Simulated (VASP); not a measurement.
# TiW (Cm) in VASP: further runs

The runs below take TiW through single point, with LDA, PBEsol.

Everything below comes from runs of VASP 6.6.1. Logs are shortened: lines on timing, memory, paths and dates and some standing lists are left out, and cuts for length are marked.

## 1. The cell of the first run

It takes space group Cm (No. 8, monoclinic). The conventional cell has a = 3.187 Å, b = 4.509 Å, c = 4.468 Å, α = 90.00°, β = 90.00°, γ = 90.00°. Within 3.4 Å of Ti (site symmetry m) lie 8 W at 2.58 to 3.27 Å and 6 Ti at 2.76 to 3.19 Å. W (site symmetry m) has 8 Ti at 2.58 to 3.27 Å and 6 W at 2.76 to 3.19 Å within 3.4 Å.

## 2. Single point, LDA (shortest bond scaled by 0.94)

Contents of INCAR:

```
SYSTEM = TiW
PREC = Accurate ; ENCUT = 520
EDIFF = 1E-6 ; ISMEAR = -1
SIGMA = 0.05 ; LREAL = .FALSE.
LASPH = .TRUE. ; NELM = 100
ALGO = Normal ; ISIF = 2
LWAVE = .FALSE. ; LCHARG = .FALSE.
GGA = CA ; NBANDS = 20
```

Contents of KPOINTS:

```
regular mesh
0
G
  11 11 7
  0 0 0
```

Contents of POSCAR:

```
TiW
1.0
    1.5937252200     -2.2546343387      0.0000000000
    1.5937252200      2.2546343387      0.0000000000
    0.0000000000      0.0000000000      4.4681168022
Ti W
1 1
Direct
   -0.0150000000     -0.0150000000     -0.0150000000
    0.5150000000      0.5150000000      0.5150000000
```

Potentials or basis: VASP PAW LDA potentials, release 64 (Ti_sv, W_sv).

On the command line:

```bash
$ cat potpaw_LDA.64/Ti_sv/POTCAR potpaw_LDA.64/W_sv/POTCAR > POTCAR
$ mpirun -np 1 vasp_std > vasp.out
```

OUTCAR:

```text
SYSTEM = TiW
   PREC = Accurate
   ENCUT = 520
   EDIFF = 1E-6
   ISMEAR = -1
   LREAL = .FALSE.
   LASPH = .TRUE.
   NELM = 100
   ISIF = 2
   GGA = CA

 ion  position               nearest neighbor table
   1  0.985  0.985  0.985-   2 2.58   2 2.70   2 2.80   2 2.91   2 3.08   2 3.08
   2  0.515  0.515  0.515-   1 2.58   1 2.70   1 2.80   1 2.91   1 3.08   1 3.08

  LATTYP: Found a base centered orthorhombic cell.
 ALAT       =     3.1874504400
 B/A-ratio  =     1.4146945222
 C/A-ratio  =     1.4017839293

  Lattice vectors:

 A1 = (   1.5937252200,  -2.2546343387,   0.0000000000)
 A2 = (   1.5937252200,   2.2546343387,   0.0000000000)
 A3 = (   0.0000000000,   0.0000000000,   4.4681168022)

Analysis of symmetry for initial positions (statically):
=====================================================================
 Subroutine PRICEL returns:
 Original cell was already a primitive cell.

 Routine SETGRP: Setting up the symmetry group for a
 base centered orthorhombic supercell.

 Subroutine GETGRP returns: Found  2 space group operations
 (whereof  2 operations were pure point group operations)
 out of a pool of  8 trial point group operations.

The static configuration has the point symmetry C_1h.

Analysis of symmetry for dynamics (positions and initial velocities):
=====================================================================
 Subroutine PRICEL returns:
 Original cell was already a primitive cell.

 Routine SETGRP: Setting up the symmetry group for a
 base centered orthorhombic supercell.

 Subroutine GETGRP returns: Found  2 space group operations
 (whereof  2 operations were pure point group operations)
 out of a pool of  8 trial point group operations.

The dynamic configuration has the point symmetry C_1h.

 Subroutine INISYM returns: Found  2 space group operations
 (whereof  2 operations are pure point group operations),
 and found     1 'primitive' translations

----------------------------------------------------------------------------------------

                                     Primitive cell

  volume of cell :      32.1103

  direct lattice vectors                    reciprocal lattice vectors
     1.593725220 -2.254634339  0.000000000     0.313730368 -0.221765451  0.000000000
     1.593725220  2.254634339  0.000000000     0.313730368  0.221765451  0.000000000
     0.000000000  0.000000000  4.468116802     0.000000000  0.000000000  0.223807936

  length of vectors
     2.761038949  2.761038949  4.468116802     0.384196120  0.384196120  0.223807936

  position of ions in fractional coordinates (direct lattice)
     0.985000000  0.985000000  0.985000000
     0.515000000  0.515000000  0.515000000

  ion indices of the primitive-cell ions
   primitive index   ion index
                 1           1
                 2           2

----------------------------------------------------------------------------------------

 KPOINTS: regular mesh

Automatic generation of k-mesh.
 Grid dimensions read from file:
 generate k-points for:   11   11    7

 Generating k-lattice:

  Cartesian coordinates                     Fractional coordinates (reciprocal lattice)
     0.028520943 -0.020160496  0.000000000     0.090909091  0.000000000  0.000000000
     0.028520943  0.020160496  0.000000000     0.000000000  0.090909091  0.000000000
     0.000000000  0.000000000  0.031972562     0.000000000  0.000000000  0.142857143

  Length of vectors
     0.034926920  0.034926920  0.031972562

  Shift w.r.t. Gamma in fractional coordinates (k-lattice)
     0.000000000  0.000000000  0.000000000

 Subroutine IBZKPT returns following result:
 ===========================================

 Found    234 irreducible k-points:

 Following reciprocal coordinates:
            Coordinates               Weight
  0.000000  0.000000  0.000000      1.000000
  0.090909  0.000000  0.000000      4.000000
  0.181818 -0.000000  0.000000      4.000000
  0.272727  0.000000  0.000000      4.000000
  0.363636 -0.000000  0.000000      4.000000
  0.454545 -0.000000  0.000000      4.000000
[... 16 lines left out ...]
 -0.272727  0.181818  0.000000      4.000000
 -0.181818  0.181818  0.000000      2.000000
 [... further k-points ...]
   k-points           NKPTS =    234   k-points in BZ     NKDIM =    234   number of bands    NBANDS=     20
   number of dos      NEDOS =    301   number of ions     NIONS =      2
   total plane-waves  NPLWV =  20736
   dimension x,y,z NGX =    24 NGY =   24 NGZ =   36
   dimension x,y,z NGXF=    48 NGYF=   48 NGZF=   72
   ions per type =               1   1
   NGX,Y,Z   is equivalent  to a cutoff of  14.45, 14.45, 13.39 a.u.
   NGXF,Y,Z  is equivalent  to a cutoff of  28.90, 28.90, 26.79 a.u.
 SYSTEM =  TiW
   PREC   = accura    normal or accurate (medium, high low for compatibility)
   ISTART =      0    job   : 0-new  1-cont  2-samecut
   ICHARG =      2    charge: 1-file 2-atom 10-const
   ISPIN  =      1    spin polarized calculation?
   LNONCOLLINEAR =      F non collinear calculations
   LSORBIT =      F    spin-orbit coupling
   LASPH  =      T    aspherical Exc in radial PAW
   ENCUT  =  520.0 eV  38.22 Ry    6.18 a.u.   5.13  5.13  8.31*2*pi/ulx,y,z
   NELM   =    100;   NELMIN=  2; NELMDL= -5     # of ELM steps
   EDIFF  = 0.1E-05   stopping-criterion for ELM
   LREAL  =      F    real-space projection
   EDIFFG = 0.1E-04   stopping-criterion for IOM
   NSW    =      0    number of steps for IOM
   IBRION =     -1    ionic relax: 0-MD 1-quasi-New 2-CG
   NFREE  =      0    steps in history (QN), initial steepest desc. (CG)
   ISIF   =      2    stress and relaxation
   ISYM   =      2    0-nonsym 1-usesym 2-fastsym
   POTIM  = 0.5000    time-step for ionic-motion
   TEBEG  =    0.0;   TEEND  =   0.0 temperature during run
   PSTRESS=    0.0 pullay stress
   NELECT =      26.0000    total number of electrons
   NUPDOWN=      -1.0000    fix difference up-down
   EMIN   =  10.00;   EMAX   =-10.00  energy-range for DOS
   EFERMI =   0.00;   METHOD = LEGACY
   ISMEAR =    -1;   SIGMA  =   0.05  broadening in eV -4-tet -1-fermi 0-gaus
   EFERMI_NEDOS =   21; number of points for ismear=-14 and -15
   IALGO  =     38    algorithm
   IMIX   =      4    mixing-type and parameters
     AMIX     =   0.40;   BMIX     =  1.00
     AMIX_MAG =   1.60;   BMIX_MAG =  1.00
  volume/ion in A,a.u.               =      16.06       108.35
  Fermi-wavevector in a.u.,A,eV,Ry     =   1.525871  2.883479 31.678219  2.328283
  Thomas-Fermi vector in A             =   2.633982
   LORBIT       =      0    0 simple, 1 ext, 2 COOP (PROOUT), +10 PAW based schemes
   GGA     = CA    functional components
   LHFCALC =     F    Hartree Fock is set to
   AEXX    =    0.0000 exact exchange contribution
   IVDW    =     0    specifies the selected vdW correction
   LEPSILON=     F    determine dielectric tensor
   LRPA    =     F    only Hartree local field effects (RPA)
 non-spin polarized calculation
  energy-cutoff  :      520.00
  volume of cell :       32.11
 maximum number of plane-waves:       879
 NGX is ok and might be reduce to    24
   NGX = 11   NGY = 11   NGZ = 17

 number of electron      25.9999999 magnetization

 Free energy of the ion-electron system (eV)
  ---------------------------------------------------
  ext. energy  EPLUGINS =         0.00000000
  ---------------------------------------------------
  free energy    TOTEN  =       -22.63544063 eV

  energy without entropy =      -22.61017855  energy(sigma->0) =      -22.62280959

 E-fermi :   9.5346     XC(G=0): -12.9637

 val. band max:        9.5319110033   @ k =  -0.4545   0.1818   0.1429
 cond. band min:       9.5351681866   @ k =   0.4545   0.3636   0.4286
 fundamental gap:      0.0032571833
 Fermi energy:         9.5345695563

 k-point     1 :       0.0000    0.0000    0.0000
  band No.  band energies     occupation
      1     -63.4115      2.00000
      2     -46.0999      2.00000
      3     -27.9719      2.00000
      4     -27.5327      2.00000
      5     -27.3393      2.00000
      6     -22.6392      2.00000
[... 12 lines left out ...]
     19      13.0017      0.00000
     20      15.0913      0.00000

 k-point     2 :       0.0909    0.0000    0.0000
  band No.  band energies     occupation
      1     -63.4065      2.00000
      2     -46.0927      2.00000
      3     -27.9601      2.00000
      4     -27.5744      2.00000
      5     -27.3748      2.00000
      6     -22.6382      2.00000
[... 12 lines left out ...]
     19      13.3056      0.00000
     20      15.5482      0.00000

 k-point     3 :       0.1818   -0.0000    0.0000
  band No.  band energies     occupation
      1     -63.3930      2.00000
      2     -46.0732      2.00000
      3     -27.9283      2.00000
      4     -27.7322      2.00000
      5     -27.4204      2.00000
      6     -22.6390      2.00000
[... 12 lines left out ...]
     19      13.3623      0.00000
     20      16.8033      0.00000

 k-point     4 :       0.2727    0.0000    0.0000
  band No.  band energies     occupation
      1     -63.3753      2.00000
      2     -46.0476      2.00000
      3     -27.9692      2.00000
      4     -27.8856      2.00000
      5     -27.4428      2.00000
      6     -22.7990      2.00000
[... 12 lines left out ...]
     19      13.1512      0.00000
     20      18.3727      0.00000

 k-point     5 :       0.3636   -0.0000    0.0000
  band No.  band energies     occupation
      1     -63.3591      2.00000
      2     -46.0240      2.00000
      3     -28.1877      2.00000
      4     -27.8469      2.00000
      5     -27.4549      2.00000
      6     -22.9583      2.00000
[... 12 lines left out ...]
     19      13.4083      0.00000
     20      18.7395      0.00000
[... 353 lines left out ...]
      6     -23.0049      2.00000
[... 12 lines left out ...]
     19      15.2171      0.00000
     20      18.2165      0.00000

 k-point    22 :      -0.3636    0.1818    0.0000
  band No.  band energies     occupation
      1     -63.3474      2.00000
      2     -46.0089      2.00000
      3     -28.1204      2.00000
      4     -27.8410      2.00000
      5     -27.6475      2.00000
      6     -22.9032      2.00000
[... 12 lines left out ...]
     19      13.5775      0.00000
     20      19.0744      0.00000

 k-point    23 :      -0.2727    0.1818    0.0000
  band No.  band energies     occupation
      1     -63.3634      2.00000
      2     -46.0319      2.00000
      3     -27.8995      2.00000
      4     -27.8769      2.00000
      5     -27.6450      2.00000
      6     -22.7461      2.00000
[... 12 lines left out ...]
     19      14.3225      0.00000
     20      17.3552      0.00000

 k-point    24 :      -0.1818    0.1818    0.0000
  band No.  band energies     occupation
      1     -63.3794      2.00000
      2     -46.0548      2.00000
      3     -27.9109      2.00000
      4     -27.6624      2.00000
      5     -27.6589      2.00000
      6     -22.6110      2.00000
[... 12 lines left out ...]
     19      14.8847      0.00000
     20      15.9914      0.00000

 [... further k-points ...]
[... 5 lines left out ...]
  --------------------------------------------------------------------------------------
  -------------------------------------------------------------------------------------
  Total       -1.7909636     -1.4949198     -1.6385269      0.0000000      0.0000000      0.1343288
  in kB      -89.3620771    -74.5906495    -81.7560850      0.0000000      0.0000000      6.7024837
  external PRESSURE =     -81.9029372 kB  Pullay stress =       0.0000000 kB

 VOLUME and BASIS-vectors are now :
 -----------------------------------------------------------------------------
  energy-cutoff  :      520.00
  volume of cell :       32.11
      direct lattice vectors                 reciprocal lattice vectors
     1.593725220 -2.254634339  0.000000000     0.313730368 -0.221765451  0.000000000
     1.593725220  2.254634339  0.000000000     0.313730368  0.221765451  0.000000000
     0.000000000  0.000000000  4.468116802     0.000000000  0.000000000  0.223807936

 POSITION                                       TOTAL-FORCE (eV/Angst)
 -----------------------------------------------------------------------------------
      3.13964      0.00000      4.40110         0.551754      0.000000      0.908484
      1.64154      0.00000      2.30108        -0.551754      0.000000     -0.908484
 -----------------------------------------------------------------------------------
    total drift:                               -0.000206     -0.000000     -0.000479

  FREE ENERGIE OF THE ION-ELECTRON SYSTEM (eV)
  ---------------------------------------------------
  free  energy   TOTEN  =       -22.6354406281 eV

  energy  without entropy=      -22.6101785471  energy(sigma->0) =      -22.62280959
```

It took 2.2 min on 1 thread of Intel Xeon 6975P-C, shared host; peak memory 0.26 GiB.

Results:

```
Free energy            : -22.6354 eV
Pressure               : -8.2 GPa
Largest force          : 1.063 eV/Å
Band gap on the k mesh : zero (band 13 reaches 10.76 eV, above the bottom of band 14 at 8.92 eV)
```

Forces in eV/Å, atoms in the order of the input:
```
Ti   0.552  0.000  0.908
W   -0.552  0.000 -0.908
```

Caveat: the cell differs from its parent crystal (shortest bond scaled by 0.94); spin-orbit coupling is left out, which moves the levels of the heavy elements; forces of over 1 eV/Å act on the atoms, so gaps and moduli don't describe the material at rest.

## 3. Single point, PBEsol

Contents of INCAR:

```
SYSTEM = TiW
ALGO = Normal
EDIFF = 1E-6
ENCUT = 520
GGA = PS
ISIF = 2
ISMEAR = -1
LASPH = .TRUE.
LCHARG = .FALSE.
LREAL = .FALSE.
LWAVE = .FALSE.
NBANDS = 20
NELM = 60
PREC = Accurate
SIGMA = 0.05
```

Contents of KPOINTS:

```
k-points
0
G
  11 11 7
  0 0 0
```

POSCAR is that of step 2.

Potentials or basis: VASP PAW PBE potentials, release 64 (Ti_sv, W_sv).

On the command line:

```bash
$ cat potpaw_PBE.64/Ti_sv/POTCAR potpaw_PBE.64/W_sv/POTCAR > POTCAR
$ mpirun -np 1 vasp_std > vasp.out
```

Wall time 88 s (1 thread of Intel Xeon Platinum 8488C (Sapphire Rapids), shared host); peak memory 0.27 GiB.

It converged, with:

```yaml
Free_energy: -22.0967 eV
Pressure: -3.4 GPa
Largest_force: 1.159 eV/Å
Band_gap_on_the_k_mesh: zero (band 13 reaches 10.69 eV, above the bottom of band 14 at 8.95 eV)
```

Forces in eV/Å, atoms in the order of the input:
```
Ti   0.591  0.000  0.997
W   -0.591  0.000 -0.997
```

Stress tensor (GPa, compression positive):
```
-4.09  0.00  0.80
 0.00 -2.97  0.00
 0.80  0.00 -3.11
```

Levels at points of the mesh, in eV from the Fermi level:
```
           k point  band 11  band 12  band 13  band 14  band 15  band 16
(0.00, 0.00, 0.00)    -2.06     0.24     0.38     0.66     1.66     2.92
```

Caveat: the PAW data sets were made with another functional, which shifts forces and pressure a little; spin-orbit coupling is left out, which moves the levels of the heavy elements.
